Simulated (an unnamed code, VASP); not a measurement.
**H30C41O6 (amorphous poly(ether ketone) at 400 K): VASP beside the unnamed code**

Aim: how closely do two programs agree when they are given the same cell, functional and k mesh? The cell is taken from a series of runs on this material, whose earlier steps may have relaxed, scaled, displaced or heated it; both programs get it as it stands.

Main program and level: unnamed code; plane waves, with VASP 6.6.1 beside it; PBE with D3(BJ).

### Step 1. Starting point

The cell holds 154 atoms: 82 C, 12 O and 60 H. Cell: a = 12.148 Å, b = 12.148 Å, c = 12.148 Å, α = 90.0°, β = 90.0°, γ = 90.0°. As first built, before any earlier steps moved the atoms or strained the cell (in the runner's words): 2 poly(ether ketone) chains of 3 units placed at random, at 1.15 g/cm^3; overlaps pushed apart, then 20 ps at 800 K with MMFF94 bonds, angles, torsions, charges and radii (Halgren, J. Comput. Chem. 17, 490 (1996)) in harmonic and 12-6 forms; charges of ions scaled by 0.8. Snapshot after 30 ps at 400 K and fixed volume. The cell carries charge −1.

### Step 2. The unnamed code: single point, PBE with D3(BJ)

The unnamed code runs on its default PAW (the set named soft_2) files.

A single point takes one fixed geometry, so differences don't come from the geometry; what else differs is listed under the comparison.

Contents of input.yaml:

```yaml
crystal:
  lattice:
    - [12.14846, 0.0, 0.0]
    - [0.0, 12.14846, 0.0]
    - [0.0, 0.0, 12.14846]
  atoms:
    - { symbol: C, position: [0.24201, 0.41611, 0.2028] }
    - { symbol: C, position: [0.31106, 0.34946, 0.281] }
    - { symbol: C, position: [0.40958, 0.30028, 0.24554] }
    - { symbol: C, position: [0.47615, 0.24211, 0.31805] }
    - { symbol: C, position: [0.44877, 0.23336, 0.43032] }
    - { symbol: C, position: [0.3483, 0.27901, 0.46542] }
    - { symbol: C, position: [0.28075, 0.33511, 0.3914] }
    - { symbol: C, position: [0.52782, 0.17602, 0.5049] }
    - { symbol: O, position: [0.58151, 0.09561, 0.46966] }
    - { symbol: C, position: [0.54701, 0.21932, 0.61699] }
    - { symbol: C, position: [0.51716, 0.3269, 0.64733] }
    - { symbol: C, position: [0.54358, 0.37053, 0.74955] }
    - { symbol: C, position: [0.59974, 0.30531, 0.82615] }
    - { symbol: C, position: [0.6302, 0.19728, 0.79852] }
    - { symbol: C, position: [0.60564, 0.15605, 0.69507] }
    - { symbol: O, position: [0.63283, 0.34213, 0.92807] }
    - { symbol: C, position: [0.60334, 0.4468, 0.9631] }
    - { symbol: C, position: [0.68864, 0.51783, 0.99357] }
    - { symbol: C, position: [0.66449, 0.624, 0.02831] }
    - { symbol: C, position: [0.55456, 0.66106, 0.03553] }
    - { symbol: C, position: [0.46972, 0.58556, 0.01032] }
    - { symbol: C, position: [0.49331, 0.47998, 0.97346] }
    - { symbol: C, position: [0.52557, 0.77091, 0.07961] }
    - { symbol: O, position: [0.43321, 0.78768, 0.12213] }
    - { symbol: C, position: [0.6088, 0.86002, 0.07532] }
    - { symbol: C, position: [0.61678, 0.9359, 0.16254] }
    - { symbol: C, position: [0.69575, 0.01858, 0.16125] }
    - { symbol: C, position: [0.76617, 0.0287, 0.07048] }
    - { symbol: C, position: [0.7551, 0.95867, 0.97972] }
    - { symbol: C, position: [0.67812, 0.87423, 0.98383] }
[... 118 atom lines left out ...]
    - { symbol: H, position: [0.25127, 0.84005, 0.11745] }
    - { symbol: H, position: [0.93918, 0.70164, 0.22104] }
    - { symbol: H, position: [0.93844, 0.58442, 0.05376] }
    - { symbol: H, position: [0.18081, 0.97811, 0.23617] }
    - { symbol: H, position: [0.25834, 0.87074, 0.30204] }
    - { symbol: H, position: [0.15881, 0.94855, 0.37901] }
total_charge: -1
kpoints:
  mp_grid: { grid: [1, 1, 1] }
hamiltonian:
  xc: pbe
  dispersion: d3bj
scf:
  occupations: { method: fermi_dirac, width: 0.01 }
  lower_state_search: "off"
output:
  forces: true
  stress: true
  populations: true
  dos:
    method: { smearing: { sigma: 0.15 } }
    de: 0.1
    projected: { site_lists: { C: [C], H: [H], O: [O] } }
  eigenvalues: true
  write_density: true
  write_potential: true
  volumetric_format: npy
magnetization:
  spin_polarized: true
  initial_magnetization: 1
```

Run with:

```
$ dft run input.yaml --threads 4 --pin off --max-ram 8192MiB --backend cpu --events-out ev --progress --plain --runs-dir out
```

Numbers of over 12 decimals in the logs are rounded to 6 here.

The program printed:

```text
Engine: dft, aarch64-unknown-linux-gnu
Pseudopotentials: kind: paw
Pseudopotential: C, paw, valence charge 4, recommended cutoff 420 eV (normal), C.paw
Pseudopotential: O, paw, valence charge 6, recommended cutoff 420 eV (normal), O.paw
Pseudopotential: H, paw, valence charge 1, recommended cutoff 420 eV (normal), H.paw
Functional definition: PBE
  parameter kappa = 0.804
  parameter beta = 0.066725
  exchange = pbe_x(kappa = kappa, mu = beta*pi^2/3)
  correlation = pbe_c(beta = beta)
Crystal: 154 atoms, lattice volume = 1792.931 Å³
Basis set: ecut = 420 eV, 35033 PW (Γ), exchange–correlation on 180×180×180 points (8 copies of the dense FFT grid, shifted against one another)
Bands: 385, of which v1, the nominal top of the filled ones, is band 231 counted from 1 (230 counted from 0)
Symmetry: 1 space group operations
Space group: P1 (ITA 1), of the structure as read, at distance tolerance 1.2e-4 Å
Magnetic group: BNS 1.1 (UNI 1), of the structure as read, at distance tolerance 1.2e-4 Å
k-points: 1
Non-local potential: C, projectors of the file, l = 0: 2, l = 1: 2, l = 2: 1
Non-local potential: O, projectors of the file, l = 0: 2, l = 1: 2, l = 2: 1
Non-local potential: H, projectors of the file, l = 0: 2, l = 1: 1
PAW form: soft (Blöchl's): semilocal exchange-correlation on the pseudo side does not see the compensation charge
PAW one-centre angular grid: C, 110 points (default); XC on 64 Gauss nodes
PAW one-centre angular grid: O, 110 points (default); XC on 64 Gauss nodes
PAW one-centre angular grid: H, 110 points (default); XC on 64 Gauss nodes
Initial density: superposition of atomic densities (chi_scale 0.1, normalization cell, long waves kept (reshape's long-wave potential 0.89 eV rms))
Starting moments: Σ|m| = 1 μB on 154 of 154 sites
Initial wavefunctions: pseudopotential atomic-orbital guess
Functional: x = pbe(κ = 0.804, μ = 0.219515), c = pbe(β = 0.066725)
SCF iter   1: F=—  HF=-28447.326552 eV  |F-HF|=—  |Δ(HF+E_count)|=         —  Δρ=6.24e-2 (↑6.24e-2 ↓6.22e-2)  dr2=3.80e2  dr2_m=1.34e-1  M=1.000 μB ∫|m|=1.030 μB  β_m=1.00  ethr=3.10e-3  ⟨swp⟩=5.0  Hψ=3079  notcnv=0  defer=255
preconditioner: auto → Resta (q_TF=auto, 2.176 Å⁻¹)  ε∞=2.4  [insulator: Δε(μ)=0.066 eV  Ē_g=15.085 eV  σ=0.010 eV  W_gap=0.93  n_scr=304 (ndim 8)  ℏωp=17.9 eV  f_vac=0.137  D(μ)=6.72/eV (n_scr^D=18)  ε∞_Penn≈2.4]
spin=Collinear: Resta preconditioning applied to the charge; magnetization (m = ρ↑ − ρ↓) channel mixes plain (no charge-response kernel on spin).
SCF iter   2: F=—  HF=-28369.951469 eV  |F-HF|=—  |Δ(HF+E_count)|=         —  Δρ=3.75e-2 (↑3.74e-2 ↓3.75e-2)  dr2=9.96e1  dr2_m=7.82e-2  M=0.025 μB ∫|m|=0.207 μB  β_m=0.30  ethr=3.10e-3  ⟨swp⟩=3.0  Hψ=1446  notcnv=0  defer=293
Mixer restart at iter 2: flushing history
preconditioner: auto → Kerker (q_TF=auto, 2.176 Å⁻¹)  [metal: Δε(μ)=0.001 eV  Ē_g=15.234 eV  σ=0.010 eV  W_gap=0.03  n_scr=304 (ndim 8)  ℏωp=18.2 eV  f_vac=0.144  D(μ)=49.97/eV (n_scr^D=340)]
spin=Collinear: Kerker preconditioning applied to the charge; magnetization (m = ρ↑ − ρ↓) channel mixes plain (no charge-response kernel on spin).
SCF iter   3: F=—  HF=-28354.642502 eV  |F-HF|=—  |Δ(HF+E_count)|=    1.53e1  Δρ=2.67e-2 (↑2.67e-2 ↓2.66e-2)  dr2=5.51e1  dr2_m=5.56e-2  M=0.720 μB ∫|m|=0.774 μB  β_m=0.30  ethr=3.10e-3  ⟨swp⟩=3.0  Hψ=1346  notcnv=0  defer=298
SCF iter   4: F=—  HF=-28336.197903 eV  |F-HF|=—  |Δ(HF+E_count)|=    1.84e1  Δρ=8.75e-3 (↑8.75e-3 ↓8.34e-3)  dr2=9.55e0  dr2_m=2.77e-2  M=0.075 μB ∫|m|=0.208 μB  β_m=0.30  ethr=3.10e-3  ⟨swp⟩=3.0  Hψ=926  notcnv=0  defer=298
SCF iter   5: F=—  HF=-28334.457310 eV  |F-HF|=—  |Δ(HF+E_count)|=    1.74e0  Δρ=6.27e-3 (↑6.27e-3 ↓6.01e-3)  dr2=3.94e0  dr2_m=1.50e-2  M=0.291 μB ∫|m|=0.376 μB  β_m=0.30  ethr=2.07e-3  ⟨swp⟩=3.5  Hψ=911  notcnv=0  defer=292
SCF iter   6: F=—  HF=-28334.576760 eV  |F-HF|=—  |Δ(HF+E_count)|=   1.19e-1  Δρ=4.38e-3 (↑4.38e-3 ↓3.35e-3)  dr2=2.15e0  dr2_m=3.00e-2  M=0.791 μB ∫|m|=0.838 μB  β_m=0.30  ethr=8.55e-4  ⟨swp⟩=2.5  Hψ=940  notcnv=0  defer=292
SCF iter   7: F=—  HF=-28334.604136 eV  |F-HF|=—  |Δ(HF+E_count)|=   2.74e-2  Δρ=3.41e-3 (↑3.41e-3 ↓2.48e-3)  dr2=1.36e0  dr2_m=2.76e-2  M=0.977 μB ∫|m|=1.029 μB  β_m=0.30  ethr=4.66e-4  ⟨swp⟩=2.5  Hψ=490  notcnv=0  defer=292
SCF iter   8: F=—  HF=-28334.733082 eV  |F-HF|=—  |Δ(HF+E_count)|=   1.29e-1  Δρ=3.42e-3 (↑3.42e-3 ↓1.94e-3)  dr2=1.31e0  dr2_m=1.97e-2  M=0.339 μB ∫|m|=0.481 μB  β_m=0.30  ethr=2.95e-4  ⟨swp⟩=2.0  Hψ=910  notcnv=0  defer=292
SCF iter   9: F=—  HF=-28334.774780 eV  |F-HF|=—  |Δ(HF+E_count)|=   4.17e-2  Δρ=2.67e-3 (↑2.67e-3 ↓1.45e-3)  dr2=6.24e-1  dr2_m=2.58e-2  M=0.989 μB ∫|m|=1.062 μB  β_m=0.30  ethr=2.85e-4  ⟨swp⟩=2.0  Hψ=490  notcnv=0  defer=292
[...]
--- Löwdin populations: 154 sites ---
  site symbol       q [e]    m [muB]
     0      C      4.4655    -0.0012
     1      C      3.9314     0.0222
     2      C      4.1374    -0.0047
     3      C      4.1090     0.0140
     4      C      4.0173    -0.0006
     5      C      4.1394     0.0172
     6      C      4.1476    -0.0050
     7      C      3.6574     0.0665
     8      O      6.4404     0.0493
     9      C      4.0318     0.0020
    10      C      4.1069     0.0162
    11      C      4.1952    -0.0039
    12      C      3.7543     0.0375
    13      C      4.1470    -0.0095
    14      C      4.0995     0.0321
    15      O      6.2425    -0.0003
    16      C      3.7727     0.0584
    17      C      4.1530    -0.0028
    18      C      4.1189     0.0273
    19      C      4.0345     0.0158
    20      C      4.1167     0.0431
    21      C      4.1725    -0.0123
    22      C      3.6683     0.0891
    23      O      6.4524     0.0738
[...]
146      H      0.8039     0.0000
   147      H      0.8044     0.0001
   148      H      0.7867     0.0002
   149      H      0.7809     0.0001
   150      H      0.8036    -0.0001
   151      H      0.8043     0.0001
   152      H      0.8038     0.0001
   153      H      0.7762     0.0000
  spilling = 0.012355 (of n_electrons = 461.000000)
```

Run time: 1.8 min. Hardware: 4 threads of Arm Neoverse V2, shared host; peak memory 3.8 GiB.

### Step 3. VASP: single point, PBE with D3(BJ)

The same cell, functional, mesh and smearing now go to VASP, with its own data sets.

Lines of VASP's logs that name or quote its potential files are left out.

Contents of INCAR:

```
SYSTEM = H30C41O6
PREC = Accurate
ENCUT = 600
EDIFF = 1E-06
NELM = 200
ISMEAR = -1
SIGMA = 0.01
LREAL = Auto
ALGO = Normal
GGA = PE
IVDW = 12
NELECT = 461
NBANDS = 338
ISPIN = 2
MAGMOM = -0 0.01 -0 0 -0 0 -0 0.02 0 0 -0 0.02 -0 0.01 0.02 -0 0.01 0.01 0.01 -0 0.03 -0 0 -0 0.01 -0 0 0 -0 0 0 0 -0 0.01 -0 0 -0 0 -0 0 0 -0 0.01 -0 0 -0 0 -0 0.01 0 0 -0 0.01 -0 0 0.01 -0 0 0 0 -0 0.01 -0 0 -0 0 -0 0 0 -0 0 0 0 -0 0 -0 0 -0 0 -0 0 0 0.03 0 0.04 0 0.01 0 0.02 0 0.01 0 0 0 0 0 0 0 -0 -0 0 -0 0 0 -0 0 -0 -0 0 -0 0 0 -0 0 -0 -0 0 -0 0 0 -0 0 0 0 0 0 0 0 -0 -0 0 -0 0 0 -0 0 -0 -0 0 -0 0 0 -0 0 -0 -0 0 -0 0 0 -0 0 0 0
LORBIT = 11
LWAVE = .FALSE.
LCHARG = .FALSE.
ISIF = 2
LASPH = .TRUE.
GGA_COMPAT = .FALSE.
```

Contents of POSCAR:

```
H30C41O6
1.0
   12.1484600000      0.0000000000      0.0000000000
    0.0000000000     12.1484600000      0.0000000000
    0.0000000000      0.0000000000     12.1484600000
C O H
82 12 60
Direct
    0.2420100000      0.4161100000      0.2028000000
    0.3110600000      0.3494600000      0.2810000000
    0.4095800000      0.3002800000      0.2455400000
    0.4761500000      0.2421100000      0.3180500000
    0.4487700000      0.2333600000      0.4303200000
    0.3483000000      0.2790100000      0.4654200000
    0.2807500000      0.3351100000      0.3914000000
    0.5278200000      0.1760200000      0.5049000000
    0.5470100000      0.2193200000      0.6169900000
    0.5171600000      0.3269000000      0.6473300000
    0.5435800000      0.3705300000      0.7495500000
    0.5997400000      0.3053100000      0.8261500000
    0.6302000000      0.1972800000      0.7985200000
    0.6056400000      0.1560500000      0.6950700000
    0.6033400000      0.4468000000      0.9631000000
    0.6886400000      0.5178300000      0.9935700000
    0.6644900000      0.6240000000      0.0283100000
    0.5545600000      0.6610600000      0.0355300000
    0.4697200000      0.5855600000      0.0103200000
    0.4933100000      0.4799800000      0.9734600000
    0.5255700000      0.7709100000      0.0796100000
    0.6088000000      0.8600200000      0.0753200000
    0.6167800000      0.9359000000      0.1625400000
    0.6957500000      0.0185800000      0.1612500000
    0.7661700000      0.0287000000      0.0704800000
    0.7551000000      0.9586700000      0.9797200000
    0.6781200000      0.8742300000      0.9838300000
    0.9320600000      0.1138000000      0.0067700000
    0.9929100000      0.0188700000      0.9828700000
    0.0804800000      0.0254300000      0.9094400000
[... 118 atom lines left out ...]
    0.2512700000      0.8400500000      0.1174500000
    0.9391800000      0.7016400000      0.2210400000
    0.9384400000      0.5844200000      0.0537600000
    0.1808100000      0.9781100000      0.2361700000
    0.2583400000      0.8707400000      0.3020400000
    0.1588100000      0.9485500000      0.3790100000
```

Contents of KPOINTS:

```
Automatic mesh
0
Gamma
1 1 1
0 0 0
```

The projector-augmented-wave data sets are C, O and H (PBE family, release 64).

Run with:

```
$ export OMP_NUM_THREADS=3
$ mpirun -np 1 vasp_gam
```

The program printed:

```text
[banner, memory and clock lines left out]
running    1 mpi-ranks, on    1 nodes
[...]
Offloading initialized ...    1 GPUs detected
[...]
LDA part: xc-table for (Slater+PW92), standard interpolation
 POSCAR, INCAR and KPOINTS ok, starting setup
[...]
entering main loop
       N       E                     dE             d eps       ncg     rms          rms(c)
DAV:   1     0.362938065519E+04    0.36294E+04   -0.25930E+05  1368   0.141E+03
DAV:   2    -0.695074357861E+03   -0.43245E+04   -0.40841E+04  1708   0.311E+02
DAV:   3    -0.111459916125E+04   -0.41952E+03   -0.41468E+03  1648   0.986E+01
DAV:   4    -0.112585693689E+04   -0.11258E+02   -0.11201E+02  1696   0.181E+01
DAV:   5    -0.112619859957E+04   -0.34166E+00   -0.34132E+00  1768   0.298E+00BRMIX: very serious problems
 the old and the new charge density differ
 old charge density:   460.00000 new  461.00000
    0.522E+01
DAV:   6    -0.105241330026E+04    0.73785E+02   -0.11020E+02  1568   0.161E+01    0.281E+01
DAV:   7    -0.103670644837E+04    0.15707E+02   -0.42012E+01  1664   0.108E+01    0.128E+01
DAV:   8    -0.103562938389E+04    0.10771E+01   -0.59386E+00  1680   0.489E+00    0.649E+00
DAV:   9    -0.103555128287E+04    0.78101E-01   -0.18192E+00  1592   0.265E+00    0.302E+00
[...]
DAV:  22    -0.103563704659E+04    0.94258E-05   -0.23797E-05  1480   0.107E-02    0.108E-02
DAV:  23    -0.103563704437E+04    0.22185E-05   -0.94649E-06  1512   0.590E-03    0.104E-02
DAV:  24    -0.103563704366E+04    0.71406E-06   -0.99276E-06  1112   0.447E-03
   1 F= -.10460250E+04 E0= -.10460183E+04  d E =-.134206E-01  mag=    -0.9992
```

OUTCAR, selected parts (step 3):

```text
 magnetization (x)
# of ion       s       p       d       tot
------------------------------------------
    1        0.000   0.001   0.000   0.001
    2       -0.001  -0.012   0.000  -0.013
    3        0.000   0.003   0.000   0.003
    4       -0.001  -0.006   0.000  -0.007
    5        0.000   0.001   0.000   0.001
    6       -0.001  -0.009   0.000  -0.009
[...]
152       -0.000  -0.000   0.000  -0.000
  153       -0.000  -0.000   0.000  -0.000
  154       -0.000  -0.000   0.000  -0.000
--------------------------------------------------
tot         -0.021  -0.542   0.000  -0.562
```

The run ends at a pressure of 0.16 GPa, with forces up to 0.43 eV/Å.

### Step 4. Differences

Known differences besides the potentials themselves: VASP starts from the moments at which the unnamed code ended; the cutoff is 420 eV in the unnamed code and 600 eV in VASP (PREC = Accurate, projectors in real space); site moments are counted in spheres of each program's own size. Total energies have different zeros and are not compared.

Compared:

| quantity | unnamed code | VASP | difference |
| --- | --- | --- | --- |
| total moment (μB) | -1.00 | -1.00 | 0.00 |
| moment on O85 (μB) | -0.04 | -0.06 | +0.02 |

Forces on 7 of the 154 atoms, those with the largest forces and the largest differences (eV/Å; atoms numbered as in POSCAR):

| atom | unnamed code x, y, z | VASP x, y, z |
| --- | --- | --- |
| C34 | 0.013, -0.013, 0.042 | 0.033, -0.311, 0.291 |
| C49 | 0.013, -0.008, -0.034 | 0.056, -0.154, -0.388 |
| C62 | -0.014, -0.013, 0.018 | -0.179, -0.306, 0.226 |
| O87 | -0.004, 0.007, -0.015 | -0.027, 0.323, -0.276 |
| O89 | -0.005, 0.004, 0.015 | -0.051, 0.163, 0.393 |
| O91 | 0.006, 0.008, -0.014 | 0.181, 0.318, -0.233 |
| O93 | 0.007, -0.003, 0.003 | -0.196, -0.375, 0.032 |

The forces differ by 69 meV/Å r.m.s., where the r.m.s. force is 0.007 eV/Å in the unnamed code and 0.071 eV/Å in VASP: the atoms lie near their places of rest in the unnamed code, so a percentage would say little (all taken over all components). Without spin-orbit coupling the overall direction of the spins is arbitrary; the signs of the unnamed code's moments are turned here to match VASP's. The cell carries a charge of -1 e against a uniform background, so its pressure also hangs on how the neutralising background is counted, and in a defect's cell a gap may be the spacing between its levels.

### Step 5. What came out

| Property | Result |
| --- | --- |
| r.m.s. force difference (single point, PBE with D3(BJ)) | 69 meV/Å |

In words: The r.m.s. force difference is 69 meV/Å (single point, PBE with D3(BJ)), beyond the 12 meV/Å picked in this series as the mark of a large difference. What causes the difference of the single point, PBE with D3(BJ) pair stays open here. Such differences can come from data sets, numerical settings and the points named under the comparisons, not from the functional's error against experiment.

[Lines on the potential files, build, host, timing and source positions are cut from VASP's logs without a mark.]

[Logs are printed without paths, hosts, clocks, repeated set-up lines and the standing remarks that a program may print on its own settings, such as how far it seeks lower states.]

[Hosts, paths, dates, database ids (printed as entryN), source tags and the programs' standing remarks are cut or masked in the printed files.]

[VASP runs that did not converge can be left out without a line of their own.]

[The MMFF94 radii named for the starting cell were scaled by 0.96; in molecules described by MMFF94, hydrogen bound to N, O or S took a small fixed 12-6 site in their place.]
